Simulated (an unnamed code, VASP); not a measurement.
# BiClO in two plane-wave programs

Aim: how closely do two programs agree when they are given the same cell, functional and k mesh?

Method: plane waves, with VASP 6.6.1 beside it; band structure at LDA and band structure at PBEsol, in the unnamed code.

## (1) Starting point

It takes space group P4/nmm (No. 129, tetragonal). Conventional cell: a = 3.886 Å, b = 3.886 Å, c = 7.349 Å, α = 90.00°, β = 90.00°, γ = 90.00°. Bi has 4 O at 2.31 Å and 4 Cl at 3.06 Å nearest. Cl has 4 Bi at 3.06 Å nearest. Nearest to O lie 4 Bi at 2.31 Å. Farther neighbours and most contacts between anions are not listed.

## (2) VASP: band structure, LDA

Levels along a path test the potential and the projectors away from the mesh points.

Lines of VASP's logs that name or quote its potential files are left out.

Contents of INCAR:

```
SYSTEM = BiClO
PREC = Accurate
ENCUT = 520
EDIFF = 1E-06
NELM = 100
ISMEAR = 0
SIGMA = 0.02
LREAL = .FALSE.
ALGO = Normal
GGA = CA
NBANDS = 44
LORBIT = 11
LWAVE = .FALSE.
LCHARG = .FALSE.
KPAR = 4
NCORE = 2
```

Contents of POSCAR:

```
BiClO
1.0
    3.8855100000      0.0000000000      0.0000000000
    0.0000000000      3.8855100000      0.0000000000
    0.0000000000      0.0000000000      7.3489000000
Bi Cl O
2 2 2
Direct
    0.5000000000      0.0000000000      0.3290400000
    0.0000000000      0.5000000000      0.6709600000
    0.0000000000      0.5000000000      0.1472000000
    0.5000000000      0.0000000000      0.8528000000
    0.0000000000      0.0000000000      0.5000000000
    0.5000000000      0.5000000000      0.5000000000
```

Contents of KPOINTS:

```
Automatic mesh
0
Gamma
4 4 2
0 0 0
```

Contents of KPOINTS_OPT:

```
Line mode
16
Line-mode
Reciprocal
  0.00000000   0.00000000   0.00000000 GAMMA
  0.00000000   0.50000000   0.00000000 X

  0.00000000   0.50000000   0.00000000 X
  0.50000000   0.50000000   0.00000000 M

  0.50000000   0.50000000   0.00000000 M
  0.00000000   0.00000000   0.00000000 GAMMA

  0.00000000   0.00000000   0.00000000 GAMMA
  0.00000000   0.00000000   0.50000000 Z

  0.00000000   0.00000000   0.50000000 Z
  0.00000000   0.50000000   0.50000000 R

  0.00000000   0.50000000   0.50000000 R
  0.50000000   0.50000000   0.50000000 A

  0.50000000   0.50000000   0.50000000 A
  0.00000000   0.00000000   0.50000000 Z

  0.00000000   0.50000000   0.00000000 X
  0.00000000   0.50000000   0.50000000 R

  0.50000000   0.50000000   0.00000000 M
  0.50000000   0.50000000   0.50000000 A
```

PAW data sets: Bi_d, Cl and O (PBE family, release 64).

The run is started by

```sh
$ mpirun -np 8 vasp_std
```

Numbers of over 12 decimals in the logs are rounded to 6 here.

The program printed:

```text
[banner, memory and clock lines left out]
running    8 mpi-ranks, on    1 nodes
 distrk:  each k-point on    2 cores,    4 groups
 distr:  one band on    2 cores,    1 groups

 POSCAR found type information on POSCAR BiClO
 POSCAR found :  3 types and       6 ions
|                                                                             |
|               ----> ADVICE to this user running VASP <----                  |
|                                                                             |
|     You enforced a specific xc type in the INCAR file but a different       |
|     [... a line on the potential file left out ...]
|     I HOPE YOU KNOW WHAT YOU ARE DOING!                                     |
|                                                                             |

 LDA part: xc-table for (Slater(with rela. corr.)+CA(PZ))
 , standard interpolation
 POSCAR, INCAR and KPOINTS ok, starting setup
 FFT: planning ... GRIDC
 FFT: planning ... GRID_SOFT
 FFT: planning ... GRID
 WAVECAR not read
 entering main loop
       N       E                     dE             d eps       ncg     rms          rms(c)
DAV:   1     0.660047534472E+03    0.66005E+03   -0.26810E+04  1056   0.146E+03
DAV:   2     0.629513072557E+02   -0.59710E+03   -0.56058E+03  1080   0.424E+02
DAV:   3    -0.322777649596E+02   -0.95229E+02   -0.91917E+02  1240   0.168E+02
DAV:   4    -0.371194357638E+02   -0.48417E+01   -0.48112E+01  1260   0.395E+01
DAV:   5    -0.372959935152E+02   -0.17656E+00   -0.17650E+00  1512   0.769E+00    0.118E+01
DAV:   6    -0.334030795655E+02    0.38929E+01   -0.11032E+01  1552   0.346E+01    0.530E+00
DAV:   7    -0.332282961772E+02    0.17478E+00   -0.27412E+00  1212   0.757E+00    0.295E+00
DAV:   8    -0.331913518833E+02    0.36944E-01   -0.44576E-01  1240   0.294E+00    0.112E+00
DAV:   9    -0.331800202127E+02    0.11332E-01   -0.29230E-02  1652   0.121E+00    0.394E-01
DAV:  10    -0.331794525281E+02    0.56768E-03   -0.95798E-03  1340   0.650E-01    0.100E-01
DAV:  11    -0.331794399846E+02    0.12543E-04   -0.53987E-04  1284   0.128E-01    0.376E-02
DAV:  12    -0.331794369789E+02    0.30057E-05   -0.89927E-05  1348   0.721E-02    0.608E-03
DAV:  13    -0.331794372300E+02   -0.25110E-06   -0.16263E-05  1352   0.224E-02    0.568E-03
DAV:  14    -0.331794369766E+02    0.25341E-06   -0.22746E-06   824   0.898E-03
   1 F= -.33179437E+02 E0= -.33179437E+02  d E =-.169027E-38
 Start KPOINTS_OPT (optional k-point list driver)
k-point batch [1-12\144]
       N       E                     dE             ncg
DAV:   1     0.364352426781E+04   -0.25173E+04     1056
DAV:   2    -0.334028024255E+04   -0.69838E+04     1056
DAV:   3    -0.448116968611E+04   -0.11409E+04     1216
DAV:   4    -0.454212664542E+04   -0.60957E+02     1280
DAV:   5    -0.454413834016E+04   -0.20117E+01     1384
DAV:   6    -0.454419438358E+04   -0.56043E-01     1368
DAV:   7    -0.454419784022E+04   -0.34566E-02     1552
DAV:   8    -0.454419785752E+04   -0.17297E-04     1332
DAV:   9    -0.454419785778E+04   -0.26248E-06      824
[...]
k-point batch [133-144\144]
       N       E                     dE             ncg
DAV:   1     0.338362597693E+04   -0.21281E+05     1064
DAV:   2    -0.354287284551E+04   -0.69265E+04     1072
DAV:   3    -0.462106985498E+04   -0.10782E+04     1260
DAV:   4    -0.467217744111E+04   -0.51108E+02     1276
DAV:   5    -0.467398879196E+04   -0.18114E+01     1568
DAV:   6    -0.467401643147E+04   -0.27640E-01     1380
DAV:   7    -0.467401708735E+04   -0.65588E-03     1576
DAV:   8    -0.467401709811E+04   -0.10765E-04     1364
DAV:   9    -0.467401709831E+04   -0.19161E-06      888
```

Parts of OUTCAR (step 2):

```text
ion  position               nearest neighbor table
   1  0.500  0.000  0.329-   5 2.31   6 2.31   6 2.31   5 2.31   3 3.06   3 3.06   3 3.06   3 3.06
                             2 3.72   2 3.72   2 3.72   2 3.72
   2  0.000  0.500  0.671-   5 2.31   6 2.31   5 2.31   6 2.31   4 3.06   4 3.06   4 3.06   4 3.06
                             1 3.72   1 3.72   1 3.72   1 3.72
   3  0.000  0.500  0.147-   1 3.06   1 3.06   1 3.06   1 3.06
   4  0.500  0.000  0.853-   2 3.06   2 3.06   2 3.06   2 3.06
   5  0.000  0.000  0.500-   1 2.31   2 2.31   2 2.31   1 2.31
   6  0.500  0.500  0.500-   1 2.31   2 2.31   1 2.31   2 2.31

  LATTYP: Found a simple tetragonal cell.
 ALAT       =     3.8855100000
 C/A-ratio  =     1.8913604649

 Subroutine GETGRP returns: Found 16 space group operations
 (whereof  8 operations were pure point group operations)

The static configuration has the point symmetry D_2d.
 The point group associated with its full space group is D_4h.

 Found     12 irreducible k-points:

   k-points           NKPTS =     12   k-points in BZ     NKDIM =     12   number of bands    NBANDS=     44

   dimension x,y,z NGX =    30 NGY =   30 NGZ =   56
   dimension x,y,z NGXF=    60 NGYF=   60 NGZF=  112

   ENCUT  =  520.0 eV  38.22 Ry    6.18 a.u.   7.22  7.22 13.66*2*pi/ulx,y,z

   NELECT =      56.0000    total number of electrons

 k-points in reciprocal lattice and weights: Automatic mesh
   0.00000000  0.00000000  0.00000000       0.031
   0.25000000  0.00000000  0.00000000       0.125
   0.50000000  0.00000000  0.00000000       0.062
   0.25000000  0.25000000  0.00000000       0.125
   0.50000000  0.25000000  0.00000000       0.125
   0.50000000  0.50000000  0.00000000       0.031
   0.00000000  0.00000000  0.50000000       0.031
   0.25000000  0.00000000  0.50000000       0.125
   0.50000000  0.00000000  0.50000000       0.062
   0.25000000  0.25000000  0.50000000       0.125
   0.50000000  0.25000000  0.50000000       0.125
   0.50000000  0.50000000  0.50000000       0.031

 average (electrostatic) potential at core
       1-104.9930       2-104.9930       3 -89.1534       4 -89.1534       5 -69.0980
       6 -69.0980

 E-fermi :   4.6270

 k-point     1 :       0.0000    0.0000    0.0000
  band No.  band energies     occupation
    ...
     24       3.0718      2.00000
     25       3.4609      2.00000
     26       3.4609      2.00000
     27       3.5216      2.00000
     28       3.7252      2.00000
     29       7.5068      0.00000
     30       8.1829      0.00000
     31       9.7462      0.00000
     32       9.7462      0.00000
     33      11.6340      0.00000
    ...

 k-point     2 :       0.2500    0.0000    0.0000
  band No.  band energies     occupation
    ...
     24       3.2299      2.00000
     25       3.4896      2.00000
     26       3.9948      2.00000
     27       4.1241      2.00000
     28       4.2369      2.00000
     29       8.7271      0.00000
     30       9.0838      0.00000
     31       9.2647      0.00000
     32       9.4455      0.00000
     33      10.1190      0.00000
    ...

 k-point     3 :       0.5000    0.0000    0.0000
  band No.  band energies     occupation
    ...
     24       3.5030      2.00000
     25       3.6037      2.00000
     26       3.6037      2.00000
     27       4.4353      2.00000
     28       4.4353      2.00000
     29       9.0161      0.00000
     30       9.0161      0.00000
     31       9.6411      0.00000
     32       9.6411      0.00000
     33      10.2829      0.00000
    ...

  Total       -1.9968726     -1.9968726     -1.6482571      0.0000000     -0.0000000      0.0000000
  in kB      -28.8364993    -28.8364993    -23.8022015      0.0000000     -0.0000000      0.0000000
  external PRESSURE =     -27.1584001 kB  Pullay stress =       0.0000000 kB

  energy-cutoff  :      520.00
  volume of cell :      110.95
      direct lattice vectors                 reciprocal lattice vectors
     3.885510000  0.000000000  0.000000000     0.257366472  0.000000000  0.000000000
     0.000000000  3.885510000  0.000000000     0.000000000  0.257366472  0.000000000
     0.000000000  0.000000000  7.348900000     0.000000000  0.000000000  0.136074787

 POSITION                                       TOTAL-FORCE (eV/Angst)
 -----------------------------------------------------------------------------------
      1.94276      0.00000      2.41808         0.000000      0.000000      0.001649
      0.00000      1.94276      4.93082         0.000000      0.000000     -0.001649
      0.00000      1.94276      1.08176         0.000000      0.000000      0.106211
      1.94276      0.00000      6.26714         0.000000      0.000000     -0.106211
      0.00000      0.00000      3.67445        -0.000000      0.000000      0.000000
      1.94276      1.94276      3.67445         0.000000      0.000000      0.000000
 -----------------------------------------------------------------------------------
    total drift:                                0.000000      0.000000      0.000000

  FREE ENERGIE OF THE ION-ELECTRON SYSTEM (eV)
  ---------------------------------------------------
  free  energy   TOTEN  =       -33.1794369766 eV

  energy  without entropy=      -33.1794369766  energy(sigma->0) =      -33.17943698

 total charge
# of ion       s       p       d       tot
------------------------------------------
    1        1.644   0.853  10.021  12.518
    2        1.644   0.853  10.021  12.518
    3        1.587   3.461   0.000   5.048
    4        1.587   3.461   0.000   5.048
    5        1.564   3.397   0.000   4.961
    6        1.564   3.397   0.000   4.961
--------------------------------------------------
tot          9.589  15.421  20.043  45.053

[... 3 further parts left out ...]
```

Spin-orbit coupling is off here; with elements this heavy it splits and shifts levels by tenths of an eV or more. The PAW data sets were made with PBE, though LDA sets exist; this is a small mismatch. At this level the cell is under a tension of 2.7 GPa, so at these settings it is away from equilibrium.

## (3) the unnamed code: band structure, LDA

The unnamed code runs on its default PAW (the set named soft_2) files.

The same cell, functional (in two slightly different forms), mesh and smearing now go to the unnamed code, which takes its cutoff from its data sets.

Contents of input.yaml:

```yaml
crystal:
  lattice:
    - [3.88551, 0.0, 0.0]
    - [0.0, 3.88551, 0.0]
    - [0.0, 0.0, 7.3489]
  atoms:
    - { symbol: Bi, position: [0.5, 0.0, 0.32904] }
    - { symbol: Bi, position: [0.0, 0.5, 0.67096] }
    - { symbol: Cl, position: [0.0, 0.5, 0.1472] }
    - { symbol: Cl, position: [0.5, 0.0, 0.8528] }
    - { symbol: O, position: [0.0, 0.0, 0.5] }
    - { symbol: O, position: [0.5, 0.5, 0.5] }
hamiltonian:
  xc: lda
  pseudopotentials: { kind: paw }
kpoints:
  mp_grid: { grid: [4, 4, 2] }
  band_path:
    path:
      - [0.0, 0.0, 0.0]
      - [0.0, 0.13333, 0.0]
      - [0.0, 0.3, 0.0]
      - [0.0, 0.46667, 0.0]
      - [0.1, 0.5, 0.0]
      - [0.26667, 0.5, 0.0]
      - [0.43333, 0.5, 0.0]
      - [0.43333, 0.43333, 0.0]
      - [0.26667, 0.26667, 0.0]
      - [0.1, 0.1, 0.0]
      - [0.0, 0.0, 0.03333]
      - [0.0, 0.0, 0.2]
      - [0.0, 0.0, 0.36667]
      - [0.0, 0.0, 0.5]
      - [0.0, 0.16667, 0.5]
      - [0.0, 0.3, 0.5]
      - [0.0, 0.4, 0.5]
      - [0.0, 0.46667, 0.5]
      - [0.1, 0.5, 0.5]
      - [0.26667, 0.5, 0.5]
      - [0.43333, 0.5, 0.5]
      - [0.43333, 0.43333, 0.5]
      - [0.26667, 0.26667, 0.5]
      - [0.1, 0.1, 0.5]
      - [0.0, 0.5, 0.03333]
      - [0.0, 0.5, 0.2]
      - [0.0, 0.5, 0.36667]
      - [0.5, 0.5, 0.0]
      - [0.5, 0.5, 0.16667]
      - [0.5, 0.5, 0.33333]
      - [0.5, 0.5, 0.5]
    npoints: 1
scf:
  occupations: { method: gaussian, width: 0.02 }
  n_extra_bands: 9
output:
  forces: true
  stress: true
  eigenvalues: true
  write_density: true
  write_potential: true
  elf: true
  volumetric_format: npy
```

The run is started by

```sh
$ dft run input.yaml --threads 4 --pin off --max-ram 9216MiB --backend cpu --events-out ev --progress --plain --runs-dir out
```

The program printed:

```text
scf.n_extra_bands = 9 over 28 filled bands (N_el = 56.0): the run solves 37 bands
Engine: dft, x86_64-unknown-linux-gnu
Pseudopotentials: kind: paw
Pseudopotential: Bi, paw, valence charge 15, recommended cutoff 420 eV (normal), Bi.paw
Pseudopotential: Cl, paw, valence charge 7, recommended cutoff 420 eV (normal), Cl.paw
Pseudopotential: O, paw, valence charge 6, recommended cutoff 420 eV (normal), O.paw
Functional definition: SPW92
  exchange = slater_x
  correlation = pw_c
Crystal: 6 atoms, lattice volume = 110.948 Å³
Basis set: ecut = 420 eV, 2177 PW (Γ)
Bands: 37, of which v1, the nominal top of the filled ones, is band 28 counted from 1 (27 counted from 0)
Symmetry: 16 space group operations
Space group: P4/nmm (ITA 129), of the structure as read, at distance tolerance 4.8e-5 Å
k-points: 12 of 32
Non-local potential: Bi, projectors of the file, l = 0: 2, l = 1: 2, l = 2: 2, l = 3: 2
Non-local potential: Cl, projectors of the file, l = 0: 2, l = 1: 2, l = 2: 2
Non-local potential: O, projectors of the file, l = 0: 2, l = 1: 2, l = 2: 1
PAW form: soft (Blöchl's): semilocal exchange-correlation on the pseudo side does not see the compensation charge
PAW frozen core: Bi, regenerated for the run's functional, and the local potential with it (the file was generated under x = pbe(κ = 0.804, μ = 0.219515), c = pbe(β = 0.066725))
PAW frozen core: Cl, regenerated for the run's functional, and the local potential with it (the file was generated under x = pbe(κ = 0.804, μ = 0.219515), c = pbe(β = 0.066725))
PAW frozen core: O, regenerated for the run's functional, and the local potential with it (the file was generated under x = pbe(κ = 0.804, μ = 0.219515), c = pbe(β = 0.066725))
PAW one-centre angular grid: Bi, 590 points (default); XC on 64 Gauss nodes
PAW one-centre angular grid: Cl, 110 points (default); XC on 64 Gauss nodes
PAW one-centre angular grid: O, 110 points (default); XC on 64 Gauss nodes
Initial density: superposition of atomic densities (neutral atoms: chi_scale 0, normalization atom), corrected by the library's trained network
Initial wavefunctions: pseudopotential atomic-orbital guess
Functional: x = slater, c = lda
SCF iter   1: F=—  HF=-27373.204760 eV  |F-HF|=—  |Δ(HF+E_count)|=         —  Δρ=1.25e-2  dr2=1.73e-1  ethr=1.77e-3  ⟨swp⟩=7.8  Hψ=2186  notcnv=0  defer=1
preconditioner: auto → Resta (q_TF=auto, 2.434 Å⁻¹)  ε∞=3.1  [insulator: Δε(μ)=2.421 eV  Ē_g=18.038 eV  σ=0.020 eV  W_gap=1.00  n_scr=28 (ndim 8)  ℏωp=26.4 eV  f_vac=0.006  D(μ)=0.00/eV (n_scr^D=0)  ε∞_Penn≈3.1]
SCF iter   2: F=—  HF=-27373.169095 eV  |F-HF|=—  |Δ(HF+E_count)|=   3.57e-2  Δρ=5.29e-3  dr2=3.47e-2  ethr=3.08e-4  ⟨swp⟩=2.0  Hψ=604  notcnv=0  defer=32
SCF iter   3: F=—  HF=-27373.159971 eV  |F-HF|=—  |Δ(HF+E_count)|=   9.12e-3  Δρ=8.98e-4  dr2=9.86e-4  ethr=6.20e-5  ⟨swp⟩=2.0  Hψ=616  notcnv=0  defer=33
SCF iter   4: F=—  HF=-27373.159689 eV  |F-HF|=—  |Δ(HF+E_count)|=   2.82e-4  Δρ=1.03e-4  dr2=9.21e-6  ethr=1.76e-6  ⟨swp⟩=2.2  Hψ=559  notcnv=0  defer=33
SCF iter   5: F=—  HF=-27373.159736 eV  |F-HF|=—  |Δ(HF+E_count)|=   4.71e-5  Δρ=2.63e-5  dr2=1.10e-6  ethr=1.64e-8  ⟨swp⟩=2.3  Hψ=741  notcnv=0  defer=33
SCF iter   6: F=-27373.159735 eV  HF=-27373.159735 eV  |F-HF|=1.54e-8  |Δ(HF+E_count)|=   3.05e-7  Δρ=5.26e-6  dr2=3.83e-8  ethr=1.79e-10  ⟨swp⟩=12.9  Hψ=3800  notcnv=0
SCF 1 converged in 6 iterations: F = -27373.159735 eV  dr2 = 3.83e-8
  greatest PAW one-centre occupation: 0.991 electrons in one spin orbital (limit 2), on the Bi atom at site 1 (counted from 0), in its partial waves of l = 2
NSCF: frozen V_eff on 31 k-points
SCF converged after 6 iterations
Free energy (F): -27373.159735 eV
Harris-Foulkes:  -27373.159735 eV  (|F-HF|=1.54e-8)
Internal energy: -27373.159735 eV  (E = F + TS)
E sigma→0 (E₀):  -27373.159735 eV
Fermi energy:    8.805329 eV
--- Per-component energies (eV) ---
  E_band       = -210.410146
  E_kinetic    = 1273.331980
  E_local      = -4735.493410  (includes V_loc(G=0)·N_el)
  E_nonlocal   = 1296.616375
  E_hartree    = 1662.573298
  E_xc         = -660.007337
  E_vxc        = -721.134869  (∫ρ·V_xc dr)
  E_paw        = -22249.856647  (= ΣΔE_a)
  E_vpaw       = -648.873208  (= ΣTr[D̂ρ^β])
  E_aug_tail   = 0.004217  (compensation charges beyond the density's cutoff)
  E_ewald      = -3960.893269
  E_core_change = 0.565057  (= ΣΔE_core)
  E_smearing   = -0.000000  (= −TS)
  E_closure    = 0.000000  (closes the sum)
  Σ components = -27373.159735   (vs F -27373.159735, Δ=0.00e0)
--- Forces (eV/Å), atoms counted from 1 ---
  atom   1  Bi     0.00000000     0.00000000     0.10179659
  atom   2  Bi     0.00000000     0.00000000    -0.10179659
  atom   3  Cl     0.00000000     0.00000000     0.11635628
  atom   4  Cl     0.00000000     0.00000000    -0.11635628
  atom   5  O      0.00000000     0.00000000     0.00000000
  atom   6  O      0.00000000     0.00000000    -0.00000000
  max |Σ_I F_I| component: 1.39e-17 eV/Å
--- Stress (GPa, compression-positive) ---
       -3.302999       0.000000       0.000000
        0.000000      -3.302999       0.000000
        0.000000       0.000000      -2.726705
  P = ⅓ Tr σ = -3.1109 GPa (-31.109 kbar)
--- Band table (eV; the first three rows and the last of 12) ---
  k-point 0: bands = [... 24 lower, 6.5546, 6.5546, 6.6140, 6.8037, 10.5916, 11.2705, 12.8212, 12.8212, ... 5 higher]
  k-point 1: bands = [... 24 lower, 6.8425, 6.8425, 7.1951, 7.2400, 10.0903, 10.4305, 12.8318, 12.8318, ... 5 higher]
  k-point 2: bands = [... 24 lower, 6.5821, 7.0879, 7.1954, 7.3186, 11.8077, 12.1686, 12.3414, 12.5178, ... 5 higher]
  k-point 11: bands = [... 24 lower, 6.2078, 6.2078, 6.9269, 6.9269, 12.0294, 12.0294, 13.5503, 13.5503, ... 5 higher]
```

Wall time 1.6 s (4 threads of Intel Xeon at 2.60GHz (Ice Lake), shared host); peak memory 0.46 GiB; 5.2 s of CPU time.

(Continued in part 2 of 2.)

[Lines on the potential files, build, host, timing and source positions are cut from VASP's logs without a mark.]

[Logs are printed without paths, hosts, clocks, repeated set-up lines and the standing remarks that a program may print on its own settings, such as how far it seeks lower states.]

[Hosts, paths, dates, database ids (printed as entryN), source tags and the programs' standing remarks are cut or masked in the printed files.]

[VASP's PBE data sets in a run with another functional are called a small mismatch above; for pressures it isn't always small: they can move by 1 GPa and more.]
